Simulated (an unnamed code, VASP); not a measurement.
# BiTeBr: VASP beside the unnamed code, part 2 of 2

Wanted: the spread between two codes on one cell, functional and k mesh.  The cell comes out of the VASP series on this material, whose earlier steps may have relaxed, scaled or displaced it; both programs get it as it stands.

VASP 6.6.1 and the unnamed code.

So far: The starting structure; VASP: relaxation of cell and atoms, PBEsol.

## 3. The unnamed code: relaxation of cell and atoms, PBEsol

Level of this step: the unnamed code beside VASP: Kohn-Sham DFT, plane waves, PBEsol (unnamed code).

The unnamed code runs on its default PAW (the set named soft_2) files.

The same cell, functional, mesh and smearing now go to the unnamed code, which takes its cutoff from its data sets.

Contents of input.yaml:

```yaml
crystal:
  lattice:
    - [4.2644285346, 0.0, 0.0]
    - [-2.1322142673, 3.6931034436, 0.0]
    - [0.0, 0.0, 6.5270240639]
  atoms:
    - { symbol: Bi, position: [0.0, 0.0, 0.0059503574] }
    - { symbol: Te, position: [0.3333333333, 0.6666666667, 0.2727240485] }
    - { symbol: Br, position: [0.6666666667, 0.3333333333, 0.7213255941] }
hamiltonian:
  xc: pbesol
  pseudopotentials: { kind: paw }
kpoints:
  mp_grid: { grid: [6, 6, 4] }
scf:
  occupations: { method: gaussian, width: 0.03 }
relax:
  f_tol: 0.01
  max_steps: 60
  cell: { stress_tol: 0.05 }
output:
  forces: true
  stress: true
  write_density: true
  write_potential: true
  elf: true
  volumetric_format: npy
```

Run with:

```bash
$ dft run input.yaml --threads 4 --pin off --max-ram 9216MiB --backend cpu --events-out ev --progress --plain --runs-dir out
```

Numbers of over 12 decimals in the logs are rounded to 6 here.

The program printed:

```text
Engine: dft, aarch64-unknown-linux-gnu
Pseudopotentials: kind: paw
Pseudopotential: Bi, paw, valence charge 15, recommended cutoff 420 eV (normal), Bi.paw
Pseudopotential: Te, paw, valence charge 16, recommended cutoff 420 eV (normal), Te.paw
Pseudopotential: Br, paw, valence charge 7, recommended cutoff 420 eV (normal), Br.paw
Functional definition: PBEsol
  exchange = pbesol_x
  correlation = pbesol_c
Crystal: 3 atoms, lattice volume = 102.794 Å³
Basis set: ecut = 420 eV, 1971 PW (Γ), exchange–correlation on 60×60×90 points (8 copies of the dense FFT grid, shifted against one another)
Bands: 23, of which v1, the nominal top of the filled ones, is band 19 counted from 1 (18 counted from 0)
Symmetry: 6 space group operations
Space group: P3m1 (ITA 156), of the structure as read, at distance tolerance 4.7e-5 Å
k-points: 24 of 144 (time reversal used)
Non-local potential: Bi, projectors of the file, l = 0: 2, l = 1: 2, l = 2: 2, l = 3: 2
Non-local potential: Te, projectors of the file, l = 0: 2, l = 1: 2, l = 2: 2, l = 3: 2
Non-local potential: Br, projectors of the file, l = 0: 2, l = 1: 2, l = 2: 2
PAW form: soft (Blöchl's): semilocal exchange-correlation on the pseudo side does not see the compensation charge
PAW frozen core: Bi, regenerated for the run's functional, and the local potential with it (the file was generated under x = pbe(κ = 0.804, μ = 0.219515), c = pbe(β = 0.066725))
PAW frozen core: Te, regenerated for the run's functional, and the local potential with it (the file was generated under x = pbe(κ = 0.804, μ = 0.219515), c = pbe(β = 0.066725))
PAW frozen core: Br, regenerated for the run's functional, and the local potential with it (the file was generated under x = pbe(κ = 0.804, μ = 0.219515), c = pbe(β = 0.066725))
PAW one-centre angular grid: Bi, 590 points (default); XC on 64 Gauss nodes
PAW one-centre angular grid: Te, 590 points (default); XC on 64 Gauss nodes
PAW one-centre angular grid: Br, 110 points (default); XC on 64 Gauss nodes
Initial density: superposition of atomic densities (neutral atoms: chi_scale 0, normalization atom), corrected by the library's trained network
Initial wavefunctions: pseudopotential atomic-orbital guess
Functional: x = pbesol(κ = 0.804, μ = 0.123457), c = pbesol(β = 0.046)
SCF iter   1: F=—  HF=-21881.402392 eV  |F-HF|=—  |Δ(HF+E_count)|=         —  Δρ=1.87e-3  dr2=6.03e-3  ethr=1.77e-3  ⟨swp⟩=7.5  Hψ=2856  notcnv=0
preconditioner: auto → Resta (q_TF=auto, 2.311 Å⁻¹)  ε∞=4.1  [insulator: Δε(μ)=1.065 eV  Ē_g=8.852 eV  σ=0.030 eV  W_gap=1.00  n_scr=22 (ndim 8)  ℏωp=15.5 eV  f_vac=0.044  D(μ)=0.00/eV (n_scr^D=0)  ε∞_Penn≈4.1]
SCF iter   2: F=—  HF=-21881.398897 eV  |F-HF|=—  |Δ(HF+E_count)|=   3.49e-3  Δρ=1.01e-3  dr2=1.04e-3  ethr=1.59e-5  ⟨swp⟩=2.0  Hψ=1161  notcnv=0
SCF iter   3: F=—  HF=-21881.398982 eV  |F-HF|=—  |Δ(HF+E_count)|=   8.43e-5  Δρ=3.24e-4  dr2=1.27e-4  ethr=2.73e-6  ⟨swp⟩=3.0  Hψ=989  notcnv=0
SCF iter   4: F=—  HF=-21881.399028 eV  |F-HF|=—  |Δ(HF+E_count)|=   4.65e-5  Δρ=1.17e-4  dr2=2.15e-5  ethr=3.35e-7  ⟨swp⟩=2.4  Hψ=724  notcnv=0
SCF iter   5: F=—  HF=-21881.399043 eV  |F-HF|=—  |Δ(HF+E_count)|=   1.52e-5  Δρ=2.31e-5  dr2=7.58e-7  ethr=5.66e-8  ⟨swp⟩=2.0  Hψ=718  notcnv=0
SCF iter   6: F=—  HF=-21881.399045 eV  |F-HF|=—  |Δ(HF+E_count)|=   1.08e-6  Δρ=9.76e-6  dr2=1.83e-7  ethr=2.63e-10  ⟨swp⟩=11.0  Hψ=4650  notcnv=0
SCF iter   7: F=-21881.399045 eV  HF=-21881.399045 eV  |F-HF|=1.63e-8  |Δ(HF+E_count)|=   1.55e-7  Δρ=2.62e-6  dr2=1.48e-8  ethr=2.63e-10  ⟨swp⟩=10.0  Hψ=3962  notcnv=0
SCF 1 converged in 7 iterations: F = -21881.399045 eV  dr2 = 1.48e-8
  greatest PAW one-centre occupation: 0.998 electrons in one spin orbital (limit 2), on the Te atom at site 1 (counted from 0), in its partial waves of l = 2
relax step   1: F+E_penalty+E_count = -21881.39904471 eV  Δ(F+E_penalty+E_count) = +0.000e0 eV  max|allowed force component| = 2.868e-2 eV/Å  Δτ_max = 0.0000 Å  P = -0.030 GPa  Ω = 102.794 Å³  (7 SCF iters, dr2 threshold 1.00e-7 eV, accepted)
[...]
relax step   2: F+E_penalty+E_count = -21881.39903023 eV  Δ(F+E_penalty+E_count) = +1.447e-5 eV  max|allowed force component| = 3.330e-2 eV/Å  Δτ_max = 0.0057 Å  P = +0.072 GPa  Ω = 102.816 Å³  energy of the carried Pulay correction = -3.305e-6 eV  (5 SCF iters, dr2 threshold 5.14e-8 eV, rejected (line search))
[...]
relax step   3: F+E_penalty+E_count = -21881.39910400 eV  Δ(F+E_penalty+E_count) = -5.929e-5 eV  max|allowed force component| = 3.906e-3 eV/Å  Δτ_max = 0.0028 Å  P = +0.010 GPa  Ω = 102.830 Å³  energy of the carried Pulay correction = -5.344e-6 eV  (7 SCF iters, accepted)
[...]
relax step   4: F+E_penalty+E_count = -21881.39911734 eV  Δ(F+E_penalty+E_count) = -1.333e-5 eV  max|allowed force component| = 3.907e-3 eV/Å  Δτ_max = 0.0000 Å  P = +0.010 GPa  Ω = 102.830 Å³  stress off target by 2.24e-2 GPa  SCF on the basis re-selected at this cell (its energy is not comparable with the rows above)  (4 SCF iters)
basis re-selected at this cell: Δ(F+E_penalty+E_count) = -1.333e-5 eV, ΔP = -0.000 GPa vs the last step (what re-selecting the basis moved, of the pressure what is left beyond the Pulay correction that the steps carried, after the strain that the cell walked since its last selection, with what the two solves' SCF thresholds leave and, on support functions, any second-order correction that the steps lacked; it is no m [...]
SCF converged after 4 iterations
Free energy (F): -21881.399117 eV
Harris-Foulkes:  -21881.399117 eV  (|F-HF|=7.28e-12)
Internal energy: -21881.399117 eV  (E = F + TS)
E sigma→0 (E₀):  -21881.399117 eV
Fermi energy:    6.951543 eV
--- Per-component energies (eV) ---
  E_band       = -438.724160
  E_kinetic    = 615.051170
  E_local      = -3590.412587  (includes V_loc(G=0)·N_el)
  E_nonlocal   = 326.257089
  E_hartree    = 1620.574399
  E_xc         = -535.206998
  E_vxc        = -352.007981  (∫ρ·V_xc dr)
  E_paw        = -17296.577677  (= ΣΔE_a)
  E_vpaw       = -678.759925  (= ΣTr[D̂ρ^β])
  E_aug_tail   = -0.000652  (compensation charges beyond the density's cutoff)
  E_ewald      = -3021.640699
  E_core_change = 0.556838  (= ΣΔE_core)
  E_smearing   = -0.000000  (= −TS)
  E_closure    = 0.000000  (closes the sum)
  Σ components = -21881.399117   (vs F -21881.399117, Δ=0.00e0)
--- Forces (eV/Å), atoms counted from 1 ---
  atom   1  Bi    -0.00000000     0.00000000     0.00043722
  atom   2  Te     0.00000000     0.00000000    -0.00390606
  atom   3  Br     0.00000000    -0.00000000     0.00347030
  max |Σ_I F_I| component: 1.46e-6 eV/Å
--- Stress (GPa, compression-positive) ---
        0.004104       0.000000       0.000000
        0.000000       0.004104      -0.000000
        0.000000      -0.000000       0.022383
  P = ⅓ Tr σ = 0.0102 GPa (0.102 kbar)
--- Band table (eV; the first three rows and the last of 24) ---
  k-point 0: bands = [... 15 lower, 4.4256, 5.5124, 5.7132, 5.7132, 7.9930, 8.7750, 8.7750, 12.7267]
  k-point 1: bands = [... 15 lower, 4.4106, 5.7806, 5.7806, 5.9776, 7.7802, 8.6343, 8.6343, 12.6197]
  k-point 2: bands = [... 15 lower, 4.3964, 5.8511, 5.8511, 6.4108, 7.4923, 8.4952, 8.4952, 12.3259]
  k-point 23: bands = [... 15 lower, 2.6404, 5.1298, 5.5628, 5.8921, 8.4117, 9.3358, 9.7534, 13.4374]
--- Relaxed structure (3 steps of the walk, 2 accepted, 1 SCFs on fresh bases) ---
  F+E_penalty+E_count = -21881.39911734 eV   max|allowed force component| = 3.907e-3 eV/Å   (the final SCF, on the basis selected at the relaxed cell)
  cell:  # Å, volume = 102.8304 Å³
    - [4.264739, 0.0, 0]
    - [-2.132370, 3.693373, 0]
    - [0, 0, 6.528388]
  atoms:
    - { symbol: Bi, position: [0, 0, 0.00612137] }
    - { symbol: Te, position: [0.333333, 0.666667, 0.272293] }
    - { symbol: Br, position: [0.666667, 0.333333, 0.721586] }
```

Elapsed: 11 s, on 4 threads of Arm Neoverse N1, shared host; peak memory 0.42 GiB.

## 4. Side by side

Known differences besides the PAW data sets themselves: both relaxations stop at a tolerance, which leaves soft axes loose, and VASP keeps its plane-wave basis; the data sets hold 38 valence electrons in the unnamed code (default PAW (the set named soft_2) files) and 28 in VASP; the cutoff is 420 eV in the unnamed code and 450 eV in VASP; the unnamed code makes its cores anew for this functional, VASP keeps those of its PBE data sets; the unnamed code adds a Pulay correction to the stress that steers its cell, VASP none. Total energies have different zeros and are not compared.

The two programs side by side:

| quantity | unnamed code | VASP | difference |
| --- | --- | --- | --- |
| volume (Å³) | 102.83 | 102.86 | -0.03 % |
| edge a after relaxation, in the typed setting (Å) | 4.265 | 4.264 | +0.01 % |
| edge c after relaxation, in the typed setting (Å) | 6.528 | 6.532 | -0.05 % |

The walks stopped with 0.01 GPa left in the unnamed code and -0.01 GPa in VASP; each walk ends within a tolerance, so the volume difference is uncertain by about these residues over the bulk modulus, most in soft cells.

## 5. What came out

```yaml
difference_in_edge_c_after_relaxation_in_the_typed_setting_relaxation_of_cell_and_atoms_pbesol: -0.047 %
```

**Reading.** The difference in edge c after relaxation, in the typed setting is -0.047 % (relaxation of cell and atoms, PBEsol), within the 1.2 % picked in this series as the mark of a large difference, as far as the stopping tolerances let one tell. Differences of this kind measure data sets and numerical settings, not the functional's error against experiment.

[Lines on the potential files, build, host, timing and source positions are cut from VASP's logs without a mark.]

[Logs are printed without paths, hosts, clocks, repeated set-up lines and the standing remarks that a program may print on its own settings, such as how far it seeks lower states.]

[Hosts, paths, dates, database ids (printed as entryN), source tags and the programs' standing remarks are cut or masked in the printed files.]
